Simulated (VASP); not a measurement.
# BaSbPt (P-6m2) in VASP: a series of runs

The runs below take BaSbPt through single point, relaxation of cell and atoms, with PBEsol.

Program: VASP 6.6.1. These are calculated values, not measurements. Logs are shortened: lines on timing, memory, paths and dates and some standing lists are left out, and cuts for length are marked.

## 1. The cell of the first run

It takes space group P-6m2 (No. 187, hexagonal). Conventional cell: a = 4.466 Å, b = 4.466 Å, c = 5.025 Å, α = 90.00°, β = 90.00°, γ = 120.00°. Ba (site symmetry -6m2) has 6 Sb at 3.60 Å and 6 Pt at 3.60 Å and 6 Ba at 4.47 Å within 4.7 Å. Within 3.4 Å of Sb (site symmetry -6m2) lie 3 Pt at 2.58 Å. Within 3.4 Å of Pt (site symmetry -6m2) lie 3 Sb at 2.58 Å.

## 2. Single point, PBEsol (strained)

INCAR

```
SYSTEM = BaSbPt
  PREC = Accurate
  ENCUT = 570
  EDIFF = 1E-6
  ISMEAR = 0
  SIGMA = 0.1
  LREAL = .FALSE.
  LASPH = .TRUE.
  NELM = 120
  ALGO = Normal
  ISIF = 2
  LWAVE = .FALSE.
  LCHARG = .FALSE.
  GGA = PS
  NBANDS = 28
  GGA_COMPAT = .FALSE.
```

KPOINTS

```
Automatic mesh
0
G
  12 12 8
  0 0 0
```

POSCAR

```
BaSbPt
1.0
    4.4664053501      0.0000000000      0.0000000000
   -2.2332026750      3.8680204967      0.0000000000
    0.0000000000      0.0000000000      5.0251011757
Ba Sb Pt
1 1 1
Direct
    0.0000000000      0.0000000000      0.0000000000
    0.6666666700      0.3333333300      0.5000000000
    0.3333333300      0.6666666700      0.5000000000
```

Potentials or basis: VASP PAW PBE potentials, release 64 (Ba_sv, Sb_d_GW, Pt_sv_GW).

Launch:

```
> cat potpaw_PBE.64/Ba_sv/POTCAR potpaw_PBE.64/Sb_d_GW/POTCAR potpaw_PBE.64/Pt_sv_GW/POTCAR > POTCAR
> mpirun -np 1 vasp_std > vasp.out
```

OUTCAR:

```text
SYSTEM = BaSbPt
   PREC = Accurate
   ENCUT = 570
   EDIFF = 1E-6
   ISMEAR = 0
   LREAL = .FALSE.
   LASPH = .TRUE.
   NELM = 120
   ISIF = 2
   GGA = PS

 ion  position               nearest neighbor table
   1  0.000  0.000  0.000-   2 3.60   3 3.60   2 3.60   3 3.60   3 3.60   3 3.60   2 3.60   2 3.60
                             2 3.60   2 3.60   3 3.60   3 3.60
   2  0.667  0.333  0.500-   3 2.58   3 2.58   3 2.58   1 3.60   1 3.60   1 3.60   1 3.60   1 3.60
                             1 3.60
   3  0.333  0.667  0.500-   2 2.58   2 2.58   2 2.58   1 3.60   1 3.60   1 3.60   1 3.60   1 3.60
                             1 3.60

  LATTYP: Found a hexagonal cell.
 ALAT       =     4.4664053501
 C/A-ratio  =     1.1250884731

  Lattice vectors:

 A1 = (   4.4664053501,   0.0000000000,   0.0000000000)
 A2 = (  -2.2332026750,   3.8680204967,   0.0000000000)
 A3 = (   0.0000000000,   0.0000000000,   5.0251011757)

Analysis of symmetry for initial positions (statically):
=====================================================================
 Subroutine PRICEL returns:
 Original cell was already a primitive cell.

 Routine SETGRP: Setting up the symmetry group for a
 hexagonal supercell.

 Subroutine GETGRP returns: Found 12 space group operations
 (whereof 12 operations were pure point group operations)
 out of a pool of 24 trial point group operations.

The static configuration has the point symmetry D_3h.

Analysis of symmetry for dynamics (positions and initial velocities):
=====================================================================
 Subroutine PRICEL returns:
 Original cell was already a primitive cell.

 Routine SETGRP: Setting up the symmetry group for a
 hexagonal supercell.

 Subroutine GETGRP returns: Found 12 space group operations
 (whereof 12 operations were pure point group operations)
 out of a pool of 24 trial point group operations.

The dynamic configuration has the point symmetry D_3h.

 Subroutine INISYM returns: Found 12 space group operations
 (whereof 12 operations are pure point group operations),
 and found     1 'primitive' translations

----------------------------------------------------------------------------------------

                                     Primitive cell

  volume of cell :      86.8144
[... 86 lines left out ...]
   LNONCOLLINEAR =      F non collinear calculations
   LSORBIT =      F    spin-orbit coupling
   LASPH  =      T    aspherical Exc in radial PAW
   ENCUT  =  570.0 eV  41.89 Ry    6.47 a.u.   8.69  8.69  9.78*2*pi/ulx,y,z
   NELM   =    120;   NELMIN=  2; NELMDL= -5     # of ELM steps
   EDIFF  = 0.1E-05   stopping-criterion for ELM
   LREAL  =      F    real-space projection
   EDIFFG = 0.1E-04   stopping-criterion for IOM
   NSW    =      0    number of steps for IOM
   IBRION =     -1    ionic relax: 0-MD 1-quasi-New 2-CG
   NFREE  =      0    steps in history (QN), initial steepest desc. (CG)
   ISIF   =      2    stress and relaxation
   ISYM   =      2    0-nonsym 1-usesym 2-fastsym
   POTIM  = 0.5000    time-step for ionic-motion
   TEBEG  =    0.0;   TEEND  =   0.0 temperature during run
   PSTRESS=    0.0 pullay stress
   NELECT =      43.0000    total number of electrons
   NUPDOWN=      -1.0000    fix difference up-down
   EMIN   =  10.00;   EMAX   =-10.00  energy-range for DOS
   EFERMI =   0.00;   METHOD = LEGACY
   ISMEAR =     0;   SIGMA  =   0.10  broadening in eV -4-tet -1-fermi 0-gaus
   EFERMI_NEDOS =   21; number of points for ismear=-14 and -15
   IALGO  =     38    algorithm
   IMIX   =      4    mixing-type and parameters
     AMIX     =   0.40;   BMIX     =  1.00
     AMIX_MAG =   1.60;   BMIX_MAG =  1.00
  volume/ion in A,a.u.               =      28.94       195.28
  Fermi-wavevector in a.u.,A,eV,Ry     =   1.295290  2.447744 22.827538  1.677777
  Thomas-Fermi vector in A             =   2.426819
   LORBIT       =      0    0 simple, 1 ext, 2 COOP (PROOUT), +10 PAW based schemes
   GGA     = PS    functional components
   LHFCALC =     F    Hartree Fock is set to
   AEXX    =    0.0000 exact exchange contribution
   IVDW    =     0    specifies the selected vdW correction
   LEPSILON=     F    determine dielectric tensor
   LRPA    =     F    only Hartree local field effects (RPA)
 non-spin polarized calculation
 Gauss-broadening in eV      SIGMA  =   0.10
  energy-cutoff  :      570.00
  volume of cell :       86.81
 maximum number of plane-waves:      2720
 NGX is ok and might be reduce to    36
   NGX = 17   NGY = 17   NGZ = 19

 number of electron      43.0000014 magnetization

 Free energy of the ion-electron system (eV)
  ---------------------------------------------------
  ext. energy  EPLUGINS =         0.00000000
  ---------------------------------------------------
  free energy    TOTEN  =       -16.36477357 eV

  energy without entropy =      -16.35401831  energy(sigma->0) =      -16.35939594

 E-fermi :   4.5036     XC(G=0): -10.2225

 val. band max:        4.5003065142   @ k =   0.1667   0.1667   0.3750
 cond. band min:       4.5326876422   @ k =   0.1667   0.1667   0.1250
 fundamental gap:      0.0323811280
 Fermi energy:         4.5036288316

 k-point     1 :       0.0000    0.0000    0.0000
  band No.  band energies     occupation
      1     -93.4651      2.00000
      2     -47.6979      2.00000
      3     -47.6979      2.00000
      4     -47.4141      2.00000
      5     -23.8139      2.00000
      6     -23.8139      2.00000
[... 733 lines left out ...]
     27       9.5085      0.00000
     28       9.7781      0.00000

 [... further k-points ...]

------------------------ aborting loop because EDIFF is reached ----------------------------------------

  FORCE on cell =-STRESS in cart. coord.  units (eV):
  Direction    XX          YY          ZZ          XY          YZ          ZX
  --------------------------------------------------------------------------------------
  -------------------------------------------------------------------------------------
  Total        1.3169658      1.3169658     -0.7731211      0.0000000      0.0000000      0.0000000
  in kB       24.3048742     24.3048742    -14.2681082      0.0000000      0.0000000      0.0000000
  external PRESSURE =      11.4472134 kB  Pullay stress =       0.0000000 kB

 VOLUME and BASIS-vectors are now :
 -----------------------------------------------------------------------------
  energy-cutoff  :      570.00
  volume of cell :       86.81
      direct lattice vectors                 reciprocal lattice vectors
     4.466405350  0.000000000  0.000000000     0.223893696  0.129265085  0.000000000
    -2.233202675  3.868020497  0.000000000     0.000000000  0.258530171  0.000000000
     0.000000000  0.000000000  5.025101176     0.000000000  0.000000000  0.199000968

 POSITION                                       TOTAL-FORCE (eV/Angst)
 -----------------------------------------------------------------------------------
      0.00000      0.00000      0.00000        -0.000000     -0.000000      0.000000
      2.23320      1.28934      2.51255        -0.000000      0.000000      0.000000
     -0.00000      2.57868      2.51255         0.000000     -0.000000      0.000000
 -----------------------------------------------------------------------------------
    total drift:                                0.000122     -0.000071      0.000000

  FREE ENERGIE OF THE ION-ELECTRON SYSTEM (eV)
  ---------------------------------------------------
  free  energy   TOTEN  =       -16.3647735691 eV

  energy  without entropy=      -16.3540183056  energy(sigma->0) =      -16.35939594
```

Wall time 6.3 min (1 thread of Intel Xeon Platinum 8259CL at 2.50GHz (Skylake/Cascade Lake), shared host); peak memory 0.49 GiB.

What came out:

* Free energy: -16.3648 eV
* Pressure: 1.1 GPa
* Band gap on the k mesh: zero (an odd number of electrons rules out a gap without spin polarisation)

Levels at points of the mesh, in eV from the Fermi level:
```
           k point  band 18  band 19  band 20  band 21  band 22  band 23  band 24  band 25  band 26  band 27
(0.00, 0.00, 0.00)    -2.48    -2.48    -1.00     1.01     1.26     1.26     2.05     4.25     4.25     5.05
(0.50, 0.00, 0.00)    -2.70    -2.63    -2.51    -0.34    -0.19     1.36     3.35     4.05     4.37     5.41
(0.00, 0.00, 0.50)    -2.54    -2.54    -2.09     2.40     2.40     2.40     2.75     3.17     3.17     3.43
(0.50, 0.00, 0.50)    -2.54    -2.43    -2.19    -1.12    -0.34     0.73     4.02     4.64     5.47     5.54
```

Caveat: the cell differs from its parent crystal (strained); the PAW data sets were made with another functional, which shifts forces and pressure a little; spin-orbit coupling is left out, which moves the levels of the heavy elements.

## 3. Single point, PBEsol

This run uses another cell than the first one, of 28.77 Å³/atom.

INCAR

```
PREC = Accurate
ENCUT = 520
EDIFF = 1E-7
ISMEAR = 0
SIGMA = 0.1
LREAL = False
LASPH = True
NELM = 100
ALGO = Normal
ISIF = 2
LWAVE = False
LCHARG = True
GGA = PS
LELF = True
LVHAR = True
NBANDS = 20
```

KPOINTS

```
Automatic mesh
0
Gamma
  12 12 8
```

POSCAR

```
BaSbPt
1.0
    4.5444123219      0.0000000000      0.0000000000
   -2.2722061609      3.9355765160      0.0000000000
    0.0000000000      0.0000000000      4.8259562041
Ba Sb Pt
1 1 1
Direct
    0.0000000000      0.0000000000      0.0000000000
    0.6666666667      0.3333333333      0.5000000000
    0.3333333333      0.6666666667      0.5000000000
```

Potentials or basis: VASP PAW PBE potentials, release 64 (Ba_sv, Sb, Pt).

Launch:

```
> cat potpaw_PBE.64/Ba_sv/POTCAR potpaw_PBE.64/Sb/POTCAR potpaw_PBE.64/Pt/POTCAR > POTCAR
> mpirun -np 1 vasp_std > vasp.out
```

It took 72 s on 1 thread of Intel Xeon Platinum 8488C (Sapphire Rapids), shared host; peak memory 0.35 GiB.

It converged, with:

```
Free energy            : -16.3985 eV
Pressure               : 0.4 GPa
Band gap on the k mesh : zero (an odd number of electrons rules out a gap without spin polarisation)
```

Stress tensor (GPa, compression positive):
```
0.31 0.00 0.00
0.00 0.31 0.00
0.00 0.00 0.58
```

Levels at points of the mesh, in eV from the Fermi level:
```csv
k point,band 11,band 12,band 13,band 14,band 15,band 16
"(0.00, 0.00, 0.00)",-0.69,0.91,1.07,1.07,2.15,4.34
"(0.50, 0.00, 0.00)",-2.43,-0.34,-0.02,1.46,3.59,4.17
"(0.00, 0.00, 0.50)",-1.92,2.18,2.20,2.20,3.28,3.29
"(0.50, 0.00, 0.50)",-1.99,-1.22,-0.36,0.86,3.88,5.13
```

Caveat: the PAW data sets were made with another functional, which shifts forces and pressure a little; spin-orbit coupling is left out, which moves the levels of the heavy elements.

[end of part 1 of 2]

The gap in the log of VASP goes by the Fermi energy; the results here count the filled bands.